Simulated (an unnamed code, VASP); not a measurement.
**GeSe: VASP beside the unnamed code**

Aim: how closely do two programs agree when they are given the same cell, functional and k mesh? The structure shown is the end of the unnamed-code relaxation below.

Method: plane waves, with VASP 6.6.1 beside it; PBE with D3(BJ), in the unnamed code.

### 1. The starting structure

Symmetry: Pnma, No. 62, orthorhombic system. Conventional cell: a = 11.058 Å, b = 3.884 Å, c = 4.462 Å, α = 90.00°, β = 90.00°, γ = 90.00°. Se has 3 Ge at 2.59 to 2.61 Å nearest. Ge has 3 Se at 2.59 to 2.61 Å nearest. Farther neighbours and most contacts between anions are not listed.

### 2. The unnamed code: relaxation, PBE with D3(BJ)

The unnamed code runs on its PAW soft_1 files.

This run makes the geometry at which the two programs are then compared.

The input, input.yaml:

```yaml
crystal:
  lattice:
    - [10.9723730628, 0.0, 0.0]
    - [0.0, 3.8797319083, 0.0]
    - [0.0, 0.0, 4.4208820076]
  atoms:
    - { symbol: Se, position: [0.8547563427, 0.25, 0.4979751915] }
    - { symbol: Se, position: [0.1452436573, 0.75, 0.5020248085] }
    - { symbol: Se, position: [0.6452436573, 0.75, -0.0020248085] }
    - { symbol: Se, position: [0.3547563427, 0.25, 0.0020248085] }
    - { symbol: Ge, position: [0.1236142818, 0.25, 0.1132236293] }
    - { symbol: Ge, position: [0.8763857182, 0.75, 0.8867763707] }
    - { symbol: Ge, position: [0.3763857182, 0.75, 0.6132236293] }
    - { symbol: Ge, position: [0.6236142818, 0.25, 0.3867763707] }
kpoints:
  mp_grid: { grid: [3, 7, 6] }
scf:
  occupations: { method: fermi_dirac, width: 0.02 }
hamiltonian:
  xc: pbe
  pseudopotentials: { kind: paw, paw: { folder: soft_1 } }
  dispersion: d3bj
basis:
  ecutwfc: 600
output:
  forces: true
  stress: true
relax:
  f_tol: 0.005
  max_steps: 70
  cell: { stress_tol: 0.02, p_target: -1 }
```

Started as:

```bash
$ dft run input.yaml --threads 4 --pin off --max-ram 10240MiB --backend cpu --events-out ev --progress --plain --runs-dir out
```

Numbers of over 12 decimals in the logs are rounded to 6 here.

The program printed:

```text
Engine: dft, aarch64-unknown-linux-gnu
Pseudopotentials: kind: paw
Pseudopotential: Se, paw, valence charge 16, recommended cutoff 420 eV (normal), soft_1/Se.paw
Pseudopotential: Ge, paw, valence charge 14, recommended cutoff 420 eV (normal), soft_1/Ge.paw
Functional definition: PBE
  parameter kappa = 0.804
  parameter beta = 0.066725
  exchange = pbe_x(kappa = kappa, mu = beta*pi^2/3)
  correlation = pbe_c(beta = beta)
Crystal: 8 atoms, lattice volume = 188.196 Å³
Basis set: ecut = 600 eV, 6281 PW (Γ), exchange–correlation on 180×64×72 points (8 copies of the dense FFT grid, shifted against one another)
Bands: 72, of which v1, the nominal top of the filled ones, is band 60 counted from 1 (59 counted from 0)
Symmetry: 8 space group operations
Space group: Pnma (ITA 62), of the structure as read, at distance tolerance 5.7e-5 Å
k-points: 32 of 126
Non-local potential: Se, projectors of the file, l = 0: 2, l = 1: 2, l = 2: 3, l = 3: 1
Non-local potential: Ge, projectors of the file, l = 0: 2, l = 1: 2, l = 2: 3, l = 3: 1
PAW form: soft (Blöchl's): semilocal exchange-correlation on the pseudo side does not see the compensation charge
PAW one-centre angular grid: Se, 590 points (default); XC on 64 Gauss nodes
PAW one-centre angular grid: Ge, 590 points (default); XC on 64 Gauss nodes
Initial density: superposition of atomic densities (chi_scale 0.1, normalization cell, long waves kept (reshape's long-wave potential 0.02 eV rms))
Initial wavefunctions: pseudopotential atomic-orbital guess
Functional: x = pbe(κ = 0.804, μ = 0.219515), c = pbe(β = 0.066725)
SCF iter   1: F=—  HF=-39061.932479 eV  |F-HF|=—  |Δ(HF+E_count)|=         —  Δρ=3.61e-2  dr2=3.30e0  ethr=3.10e-3  ⟨swp⟩=6.1  Hψ=7510  notcnv=0
preconditioner: auto → Resta (q_TF=auto, 2.531 Å⁻¹)  ε∞=4.6  [insulator: Δε(μ)=0.388 eV  Ē_g=8.967 eV  σ=0.020 eV  W_gap=1.00  n_scr=56 (ndim 8)  ℏωp=17.1 eV  f_vac=0.000  D(μ)=0.00/eV (n_scr^D=0)  ε∞_Penn≈4.6]
SCF iter   2: F=—  HF=-39061.228874 eV  |F-HF|=—  |Δ(HF+E_count)|=   7.04e-1  Δρ=1.87e-2  dr2=9.11e-1  ethr=2.75e-3  ⟨swp⟩=2.0  Hψ=2860  notcnv=0  defer=179
SCF iter   3: F=—  HF=-39061.000040 eV  |F-HF|=—  |Δ(HF+E_count)|=   2.29e-1  Δρ=3.57e-3  dr2=3.21e-2  ethr=7.59e-4  ⟨swp⟩=3.8  Hψ=3676  notcnv=0  defer=179
SCF iter   4: F=—  HF=-39060.977943 eV  |F-HF|=—  |Δ(HF+E_count)|=   2.21e-2  Δρ=1.63e-3  dr2=5.00e-3  ethr=2.68e-5  ⟨swp⟩=3.0  Hψ=3827  notcnv=0  defer=179
SCF iter   5: F=—  HF=-39060.980254 eV  |F-HF|=—  |Δ(HF+E_count)|=   2.31e-3  Δρ=3.21e-4  dr2=2.57e-4  ethr=4.16e-6  ⟨swp⟩=2.0  Hψ=3610  notcnv=0  defer=179
SCF iter   6: F=—  HF=-39060.980304 eV  |F-HF|=—  |Δ(HF+E_count)|=   5.04e-5  Δρ=1.44e-4  dr2=3.83e-5  ethr=2.14e-7  ⟨swp⟩=2.0  Hψ=4045  notcnv=0  defer=179
SCF iter   7: F=—  HF=-39060.980365 eV  |F-HF|=—  |Δ(HF+E_count)|=   6.08e-5  Δρ=4.60e-5  dr2=4.99e-6  ethr=3.19e-8  ⟨swp⟩=2.0  Hψ=4220  notcnv=0  defer=179
SCF iter   8: F=—  HF=-39060.980371 eV  |F-HF|=—  |Δ(HF+E_count)|=   6.22e-6  Δρ=1.06e-5  dr2=2.35e-7  ethr=4.15e-9  ⟨swp⟩=3.0  Hψ=4045  notcnv=0  defer=179
SCF iter   9: F=-39060.980372 eV  HF=-39060.980372 eV  |F-HF|=6.40e-9  |Δ(HF+E_count)|=   3.76e-7  Δρ=1.93e-6  dr2=7.09e-9  ethr=8.33e-11  ⟨swp⟩=4.0  Hψ=6912  notcnv=0
[...]
Crystal: 8 atoms, lattice volume = 191.729 Å³
Basis set: ecut = 600 eV, 6383 PW (Γ), exchange–correlation on 180×64×72 points (8 copies of the dense FFT grid, shifted against one another)
iter 1 solved again at ethr=1.81e-7 eV; its pass at ethr=3.10e-3 eV (dr2=2.17e-4 eV) is discarded
SCF iter   1: F=—  HF=-39060.968596 eV  |F-HF|=—  |Δ(HF+E_count)|=         —  Δρ=4.41e-4  dr2=2.19e-4  ethr=1.81e-7  ⟨swp⟩=2.3  Hψ=9234  notcnv=0
preconditioner: auto → Resta (q_TF=auto, 2.523 Å⁻¹)  ε∞=4.5  [insulator: Δε(μ)=0.778 eV  Ē_g=9.080 eV  σ=0.020 eV  W_gap=1.00  n_scr=56 (ndim 8)  ℏωp=17.0 eV  f_vac=0.002  D(μ)=0.00/eV (n_scr^D=0)  ε∞_Penn≈4.5]
SCF iter   2: F=—  HF=-39060.968555 eV  |F-HF|=—  |Δ(HF+E_count)|=   4.08e-5  Δρ=2.17e-4  dr2=4.88e-5  ethr=1.81e-7  ⟨swp⟩=2.5  Hψ=3237  notcnv=0
SCF iter   3: F=—  HF=-39060.968549 eV  |F-HF|=—  |Δ(HF+E_count)|=   6.72e-6  Δρ=3.34e-5  dr2=2.03e-6  ethr=4.06e-8  ⟨swp⟩=2.0  Hψ=3327  notcnv=0
SCF iter   4: F=—  HF=-39060.968574 eV  |F-HF|=—  |Δ(HF+E_count)|=   2.57e-5  Δρ=1.16e-5  dr2=1.80e-7  ethr=1.69e-9  ⟨swp⟩=2.0  Hψ=4224  notcnv=0
SCF iter   5: F=—  HF=-39060.968574 eV  |F-HF|=—  |Δ(HF+E_count)|=   2.62e-7  Δρ=3.40e-6  dr2=2.16e-8  ethr=1.50e-10  ⟨swp⟩=2.0  Hψ=4224  notcnv=0
SCF iter   6: F=-39060.968574 eV  HF=-39060.968574 eV  |F-HF|=3.88e-9  |Δ(HF+E_count)|=   1.81e-8  Δρ=1.38e-6  dr2=4.81e-9  ethr=9.51e-12  ⟨swp⟩=4.0  Hψ=7190  notcnv=0
SCF 5 converged in 6 iterations: F = -39060.968574 eV  dr2 = 4.81e-9
relax step   5: F+E_penalty+E_count = -39060.96857403 eV  Δ(F+E_penalty+E_count) = -2.031e-3 eV  max|allowed force component| = 1.120e-2 eV/Å  Δτ_max = 0.0061 Å  P = -1.059 GPa  Ω = 191.729 Å³  energy of the carried Pulay correction = -2.725e-5 eV  (6 SCF iters, dr2 threshold 1.14e-8 eV, accepted)
[...]
relax step   6: F+E_penalty+E_count = -39060.96896276 eV  Δ(F+E_penalty+E_count) = -3.887e-4 eV  max|allowed force component| = 4.028e-3 eV/Å  Δτ_max = 0.0053 Å  P = -1.003 GPa  Ω = 191.675 Å³  energy of the carried Pulay correction = -2.687e-5 eV  (6 SCF iters, dr2 threshold 1.20e-8 eV, accepted)
[...]
relax step   7: F+E_penalty+E_count = -39060.96892276 eV  Δ(F+E_penalty+E_count) = +4.000e-5 eV  max|allowed force component| = 8.060e-4 eV/Å  Δτ_max = 0.0022 Å  P = -0.997 GPa  Ω = 191.685 Å³  energy of the carried Pulay correction = -2.692e-5 eV  (6 SCF iters, dr2 threshold 1.33e-9 eV, accepted)
[...]
relax step   8: F+E_penalty+E_count = -39060.96894965 eV  Δ(F+E_penalty+E_count) = -2.688e-5 eV  max|allowed force component| = 8.030e-4 eV/Å  Δτ_max = 0.0000 Å  P = -0.997 GPa  Ω = 191.685 Å³  stress off target by 7.37e-3 GPa  SCF on the basis re-selected at this cell (its energy is not comparable with the rows above)  (5 SCF iters)
basis re-selected at this cell: Δ(F+E_penalty+E_count) = -2.688e-5 eV, ΔP = +0.000 GPa vs the last step (what re-selecting the basis moved, of the pressure what is left beyond the Pulay correction that the steps carried, after the strain that the cell walked since its last selection, with what the two solves' SCF thresholds leave and, on support functions, any second-order correction that the steps lacked; it is no m [...]
SCF converged after 5 iterations
Free energy (F): -39060.968950 eV
Harris-Foulkes:  -39060.968950 eV  (|F-HF|=5.82e-11)
Internal energy: -39060.968950 eV  (E = F + TS)
E sigma→0 (E₀):  -39060.968950 eV
Fermi energy:    8.207405 eV
--- Per-component energies (eV) ---
  E_band       = -2168.863250
  E_kinetic    = 804.216963
  E_local      = -19153.296228  (includes V_loc(G=0)·N_el)
  E_nonlocal   = -565.929290
  E_hartree    = 9620.935695
  E_xc         = -627.361799
  E_vxc        = -620.867858  (∫ρ·V_xc dr)
  E_paw        = -16548.929144  (= ΣΔE_a)
  E_vpaw       = -1874.858245  (= ΣTr[D̂ρ^β])
  E_aug_tail   = -0.000005  (compensation charges beyond the density's cutoff)
  E_ewald      = -12587.768263
  E_disp       = -2.836881  (pairwise vdW)
  E_smearing   = -0.000000  (= −TS)
  E_closure    = 0.000000  (closes the sum)
  Σ components = -39060.968950   (vs F -39060.968950, Δ=0.00e0)
--- Forces (eV/Å), atoms counted from 1 ---
  atom   1  Se     0.00045184     0.00000000     0.00080304
  atom   2  Se    -0.00045184    -0.00000000    -0.00080304
  atom   3  Se    -0.00045184     0.00000000     0.00080304
  atom   4  Se     0.00045184    -0.00000000    -0.00080304
  atom   5  Ge    -0.00045805     0.00000000     0.00042580
  atom   6  Ge     0.00045805    -0.00000000    -0.00042580
  atom   7  Ge     0.00045805     0.00000000     0.00042580
  atom   8  Ge    -0.00045805    -0.00000000    -0.00042580
  max |Σ_I F_I| component: 2.17e-19 eV/Å
--- Stress (GPa, compression-positive) ---
       -0.999333      -0.000000       0.000000
       -0.000000      -0.992630      -0.000000
        0.000000      -0.000000      -0.999713
  P = ⅓ Tr σ = -0.9972 GPa (-9.972 kbar)
--- Relaxed structure (7 steps of the walk, 6 accepted, 1 SCFs on fresh bases) ---
  F+E_penalty+E_count = -39060.96894965 eV   max|allowed force component| = 8.030e-4 eV/Å   (the final SCF, on the basis selected at the relaxed cell)
  cell:  # Å, volume = 191.6848 Å³
    - [11.058072, 0, 0]
    - [0, 3.884456, 0]
    - [0, 0, 4.462498]
  atoms:
    - { symbol: Se, position: [0.854008, 0.25, 0.497987] }
    - { symbol: Se, position: [0.145992, 0.75, 0.502013] }
    - { symbol: Se, position: [0.645992, 0.75, -0.00201296] }
    - { symbol: Se, position: [0.354008, 0.25, 0.00201296] }
    - { symbol: Ge, position: [0.124670, 0.25, 0.116342] }
    - { symbol: Ge, position: [0.875330, 0.75, 0.883658] }
    - { symbol: Ge, position: [0.375330, 0.75, 0.616342] }
    - { symbol: Ge, position: [0.624670, 0.25, 0.383658] }
```

Together with a second run for the bands (not shown), it took 1.8 min on 4 threads of Arm Neoverse V1, shared host.

In the SCF lines HF is the Harris–Foulkes energy and dr2 the Hartree energy of the density residual, in eV; the loop may stop once dr2 is under the threshold and the program's other checks hold. Hψ counts applications of the Hamiltonian.

### 3. VASP: single point, PBE with D3(BJ), pair 1

The same cell, functional, mesh and smearing now go to VASP, with its own data sets.

Lines of VASP's logs that name or quote its potential files are left out.

The input, INCAR:

```
SYSTEM = GeSe
PREC = Accurate
ENCUT = 500
EDIFF = 1E-06
NELM = 120
ISMEAR = -1
SIGMA = 0.02
LREAL = .FALSE.
ALGO = Normal
GGA = PE
IVDW = 12
NBANDS = 49
LORBIT = 11
LWAVE = .FALSE.
LCHARG = .FALSE.
ISIF = 2
LASPH = .TRUE.
GGA_COMPAT = .FALSE.
EFERMI = MIDGAP
KPAR = 2
```

The input, POSCAR:

```
GeSe
1.0
   11.0580718224      0.0000000000      0.0000000000
    0.0000000000      3.8844561687      0.0000000000
    0.0000000000      0.0000000000      4.4624983452
Se Ge
4 4
Direct
    0.8540076430      0.2500000000      0.4979870433
    0.1459923570      0.7500000000      0.5020129567
    0.6459923570      0.7500000000      0.9979870433
    0.3540076430      0.2500000000      0.0020129567
    0.1246696607      0.2500000000      0.1163424927
    0.8753303393      0.7500000000      0.8836575073
    0.3753303393      0.7500000000      0.6163424927
    0.6246696607      0.2500000000      0.3836575073
```

The input, KPOINTS:

```
Automatic mesh
0
Gamma
3 7 6
0 0 0
```

Potentials, in the order of the species: Se and Ge_d (PBE family, release 64).

Started as:

```bash
$ mpirun -np 2 vasp_std
```

The program printed:

```text
[banner, memory and clock lines left out]
running    2 mpi-ranks, on    1 nodes
 distrk:  each k-point on    1 cores,    2 groups
 distr:  one band on    1 cores,    1 groups

 POSCAR found type information on POSCAR SeGe
 POSCAR found :  2 types and       8 ions
 LDA part: xc-table for (Slater+PW92), standard interpolation
 POSCAR, INCAR and KPOINTS ok, starting setup
 FFT: planning ... GRIDC
 FFT: planning ... GRID_SOFT
 FFT: planning ... GRID
 WAVECAR not read
 entering main loop
       N       E                     dE             d eps       ncg     rms          rms(c)
DAV:   1     0.904949411047E+03    0.90495E+03   -0.35485E+04  3935   0.334E+03
DAV:   2     0.145154150929E+03   -0.75980E+03   -0.73028E+03  3136   0.949E+02
DAV:   3    -0.203340773864E+02   -0.16549E+03   -0.15795E+03  3637   0.224E+02
DAV:   4    -0.338184937570E+02   -0.13484E+02   -0.13246E+02  3734   0.705E+01
DAV:   5    -0.342401401709E+02   -0.42165E+00   -0.41951E+00  3677   0.129E+01    0.654E+00
DAV:   6    -0.338782140510E+02    0.36193E+00   -0.73608E-01  4322   0.465E+00    0.406E+00
DAV:   7    -0.338710065192E+02    0.72075E-02   -0.29547E-01  4013   0.195E+00    0.116E+00
DAV:   8    -0.338688417270E+02    0.21648E-02   -0.30540E-02  4234   0.133E+00    0.221E-01
DAV:   9    -0.338692495072E+02   -0.40778E-03   -0.43725E-03  3829   0.508E-01    0.823E-02
DAV:  10    -0.338693161282E+02   -0.66621E-04   -0.40138E-04  3604   0.100E-01    0.330E-02
DAV:  11    -0.338693502021E+02   -0.34074E-04   -0.64901E-05  4059   0.557E-02    0.131E-02
DAV:  12    -0.338693454188E+02    0.47833E-05   -0.13135E-05  3210   0.189E-02    0.326E-03
DAV:  13    -0.338693459429E+02   -0.52407E-06   -0.26125E-06  2754   0.930E-03
   1 F= -.36705538E+02 E0= -.36705538E+02  d E =-.789186E-10
```

From OUTCAR (step 3):

```text
ion  position               nearest neighbor table
   1  0.854  0.250  0.498-   8 2.59   6 2.61   6 2.61
   2  0.146  0.750  0.502-   7 2.59   5 2.61   5 2.61
   3  0.646  0.750  0.998-   6 2.59   8 2.61   8 2.61
   4  0.354  0.250  0.002-   5 2.59   7 2.61   7 2.61
   5  0.125  0.250  0.116-   4 2.59   2 2.61   2 2.61
   6  0.875  0.750  0.884-   3 2.59   1 2.61   1 2.61
   7  0.375  0.750  0.616-   2 2.59   4 2.61   4 2.61
   8  0.625  0.250  0.384-   1 2.59   3 2.61   3 2.61

  LATTYP: Found a simple orthorhombic cell.
 ALAT       =     3.8844561687
 B/A-ratio  =     1.1488090357
 C/A-ratio  =     2.8467490280

 Subroutine GETGRP returns: Found  8 space group operations
 (whereof  2 operations were pure point group operations)

The static configuration has the point symmetry S_2 .
 The point group associated with its full space group is D_2h.

 Found     32 irreducible k-points:

   k-points           NKPTS =     32   k-points in BZ     NKDIM =     32   number of bands    NBANDS=     49

   dimension x,y,z NGX =    84 NGY =   28 NGZ =   36
   dimension x,y,z NGXF=   168 NGYF=   56 NGZF=   72

   ENCUT  =  500.0 eV  36.75 Ry    6.06 a.u.  20.16  7.08  8.14*2*pi/ulx,y,z

   NELECT =      80.0000    total number of electrons

 k-points in reciprocal lattice and weights: Automatic mesh
   0.00000000  0.00000000  0.00000000       0.008
   0.33333333  0.00000000  0.00000000       0.016
   0.00000000  0.14285714  0.00000000       0.016
   0.33333333  0.14285714  0.00000000       0.032
   0.00000000  0.28571429  0.00000000       0.016
   0.33333333  0.28571429  0.00000000       0.032
   0.00000000  0.42857143  0.00000000       0.016
   0.33333333  0.42857143  0.00000000       0.032
   0.00000000  0.00000000  0.16666667       0.016
[...]
0.00000000  0.42857143  0.50000000       0.016
   0.33333333  0.42857143  0.50000000       0.032

 average (electrostatic) potential at core
       1 -54.3029       2 -54.3029       3 -54.3029       4 -54.3029       5 -75.2849
       6 -75.2849       7 -75.2849       8 -75.2849

 E-fermi :   4.3304

 k-point     1 :       0.0000    0.0000    0.0000
  band No.  band energies     occupation
    ...
     36       2.1469      2.00000
     37       2.5727      2.00000
     38       2.8941      2.00000
     39       3.1536      2.00000
     40       3.7720      2.00000
     41       4.7176      0.00000
     42       6.5884      0.00000
     43       6.6040      0.00000
     44       6.6306      0.00000
     45       6.9593      0.00000
    ...

 k-point     2 :       0.3333    0.0000    0.0000
  band No.  band energies     occupation
    ...
     36       2.1447      2.00000
     37       2.2128      2.00000
     38       2.4430      2.00000
     39       3.3564      2.00000
     40       3.6654      2.00000
     41       5.7055      0.00000
     42       6.3553      0.00000
     43       6.4185      0.00000
     44       6.6469      0.00000
     45       7.1873      0.00000
    ...

 k-point     3 :       0.0000    0.1429    0.0000
  band No.  band energies     occupation
    ...
     36       2.1672      2.00000
     37       2.3185      2.00000
     38       3.1177      2.00000
     39       3.1842      2.00000
     40       3.6161      2.00000
     41       4.8485      0.00000
     42       6.3195      0.00000
     43       6.6193      0.00000
     44       7.0323      0.00000
     45       7.1487      0.00000
    ...

 Edisp (eV)   -2.83619

  Total      -1.16901    -1.16965    -1.18347     0.00000    -0.00000     0.00000
  in kB      -9.77101    -9.77642    -9.89191     0.00000    -0.00000     0.00000
  external pressure =       -9.81 kB  Pullay stress =        0.00 kB

  energy-cutoff  :      500.00
  volume of cell :      191.68
      direct lattice vectors                 reciprocal lattice vectors
    11.058071822  0.000000000  0.000000000     0.090431679  0.000000000  0.000000000
     0.000000000  3.884456169  0.000000000     0.000000000  0.257436294  0.000000000
     0.000000000  0.000000000  4.462498345     0.000000000  0.000000000  0.224089719

 POSITION                                       TOTAL-FORCE (eV/Angst)
 -----------------------------------------------------------------------------------
      9.44368      0.97111      2.22227         0.009026     -0.000000     -0.010420
      1.61439      2.91334      2.24023        -0.009026     -0.000000      0.010420
      7.14343      2.91334      4.45352        -0.009026     -0.000000     -0.010420
      3.91464      0.97111      0.00898         0.009026     -0.000000      0.010420
      1.37861      0.97111      0.51918        -0.014556      0.000000     -0.011600
      9.67947      2.91334      3.94332         0.014556     -0.000000      0.011600
      4.15043      2.91334      2.75043         0.014556     -0.000000     -0.011600
      6.90764      0.97111      1.71207        -0.014556      0.000000      0.011600
 -----------------------------------------------------------------------------------
    total drift:                                0.000000      0.000000     -0.000000

  FREE ENERGIE OF THE ION-ELECTRON SYSTEM (eV)
  ---------------------------------------------------
  free  energy   TOTEN  =       -36.7055384494 eV

  energy  without entropy=      -36.7055384493  energy(sigma->0) =      -36.70553845

 total charge
# of ion       s       p       d       tot
------------------------------------------
    1        1.475   2.305   0.032   3.812
    2        1.475   2.305   0.032   3.812
    3        1.475   2.305   0.032   3.812
    4        1.475   2.305   0.032   3.812
    5        1.315   0.787  10.019  12.121
    6        1.315   0.787  10.019  12.121
    7        1.315   0.787  10.019  12.121
    8        1.315   0.787  10.019  12.121
--------------------------------------------------
tot         11.157  12.370  40.204  63.730

[... 3 further parts left out ...]
```

The gap is read on the k-mesh alone, so it is an upper bound where the band edges lie off the mesh.

### 4. Side by side

Known differences besides the potentials themselves: the data sets hold 120 valence electrons in the unnamed code (on its PAW soft_1 files) and 80 in VASP; the cutoff is 600 eV in the unnamed code and 500 eV in VASP; the unnamed code's pressure holds a Pulay correction, VASP's none. Total energies have different zeros and are not compared.

Compared:

```csv
quantity,unnamed code,VASP,difference
pressure (GPa),-1.00,-0.98,-0.02
gap on the k mesh (eV),0.781,0.774,+0.007
```

The largest component of a force difference here is 14 meV/Å. A gap on the mesh is an upper bound, since the band edges may lie between its points.

### 5. The unnamed code: relaxation, PBE with D3(BJ)

This run makes the geometry at which the two programs are then compared. The cell compared in this pair holds 185.57 Å³, against 191.68 Å³ for the pair before.

The structure compared here is the end of the unnamed-code relaxation.

input.yaml, as its differences from that of step 2:

```diff
@@ -30,2 +30,2 @@
   max_steps: 70
-  cell: { stress_tol: 0.02, p_target: -1 }
+  cell: { stress_tol: 0.02, p_target: 1 }
```

Started as:

```bash
$ dft run input.yaml --threads 4 --pin off --max-ram 10240MiB --backend cpu --events-out ev --progress --plain --runs-dir out
```

The program printed:

```text
[...]
Crystal: 8 atoms, lattice volume = 188.196 Å³
Basis set: ecut = 600 eV, 6281 PW (Γ), exchange–correlation on 180×64×72 points (8 copies of the dense FFT grid, shifted against one another)
Bands: 72, of which v1, the nominal top of the filled ones, is band 60 counted from 1 (59 counted from 0)
Symmetry: 8 space group operations
[...]
k-points: 32 of 126
[...]
- { symbol: Se, position: [0.855242, 0.250000, 0.497886] }
    - { symbol: Se, position: [0.144758, 0.750000, 0.502114] }
    - { symbol: Se, position: [0.644758, 0.750000, -0.00211446] }
    - { symbol: Se, position: [0.355242, 0.250000, 0.00211446] }
    - { symbol: Ge, position: [0.122904, 0.250000, 0.111382] }
    - { symbol: Ge, position: [0.877096, 0.750000, 0.888618] }
    - { symbol: Ge, position: [0.377096, 0.750000, 0.611382] }
    - { symbol: Ge, position: [0.622904, 0.250000, 0.388618] }
[key lines of the parts left out:]
SCF converged after 5 iterations
Free energy (F): -39060.972348 eV
Fermi energy:    8.634235 eV
P = ⅓ Tr σ = 0.9927 GPa (9.927 kbar)
```

Together with a second run for the bands (not shown), it took 1.9 min on 4 threads of Arm Neoverse V1, shared host.

(Continued in part 2 of 2.)

[Lines on the potential files, build, host, timing and source positions are cut from VASP's logs without a mark.]

[Logs are printed without paths, hosts, clocks, repeated set-up lines and the standing remarks that a program may print on its own settings, such as how far it seeks lower states.]

[Hosts, paths, dates, database ids (printed as entryN), source tags and the programs' standing remarks are cut or masked in the printed files.]

[VASP runs that did not converge can be left out without a line of their own.]
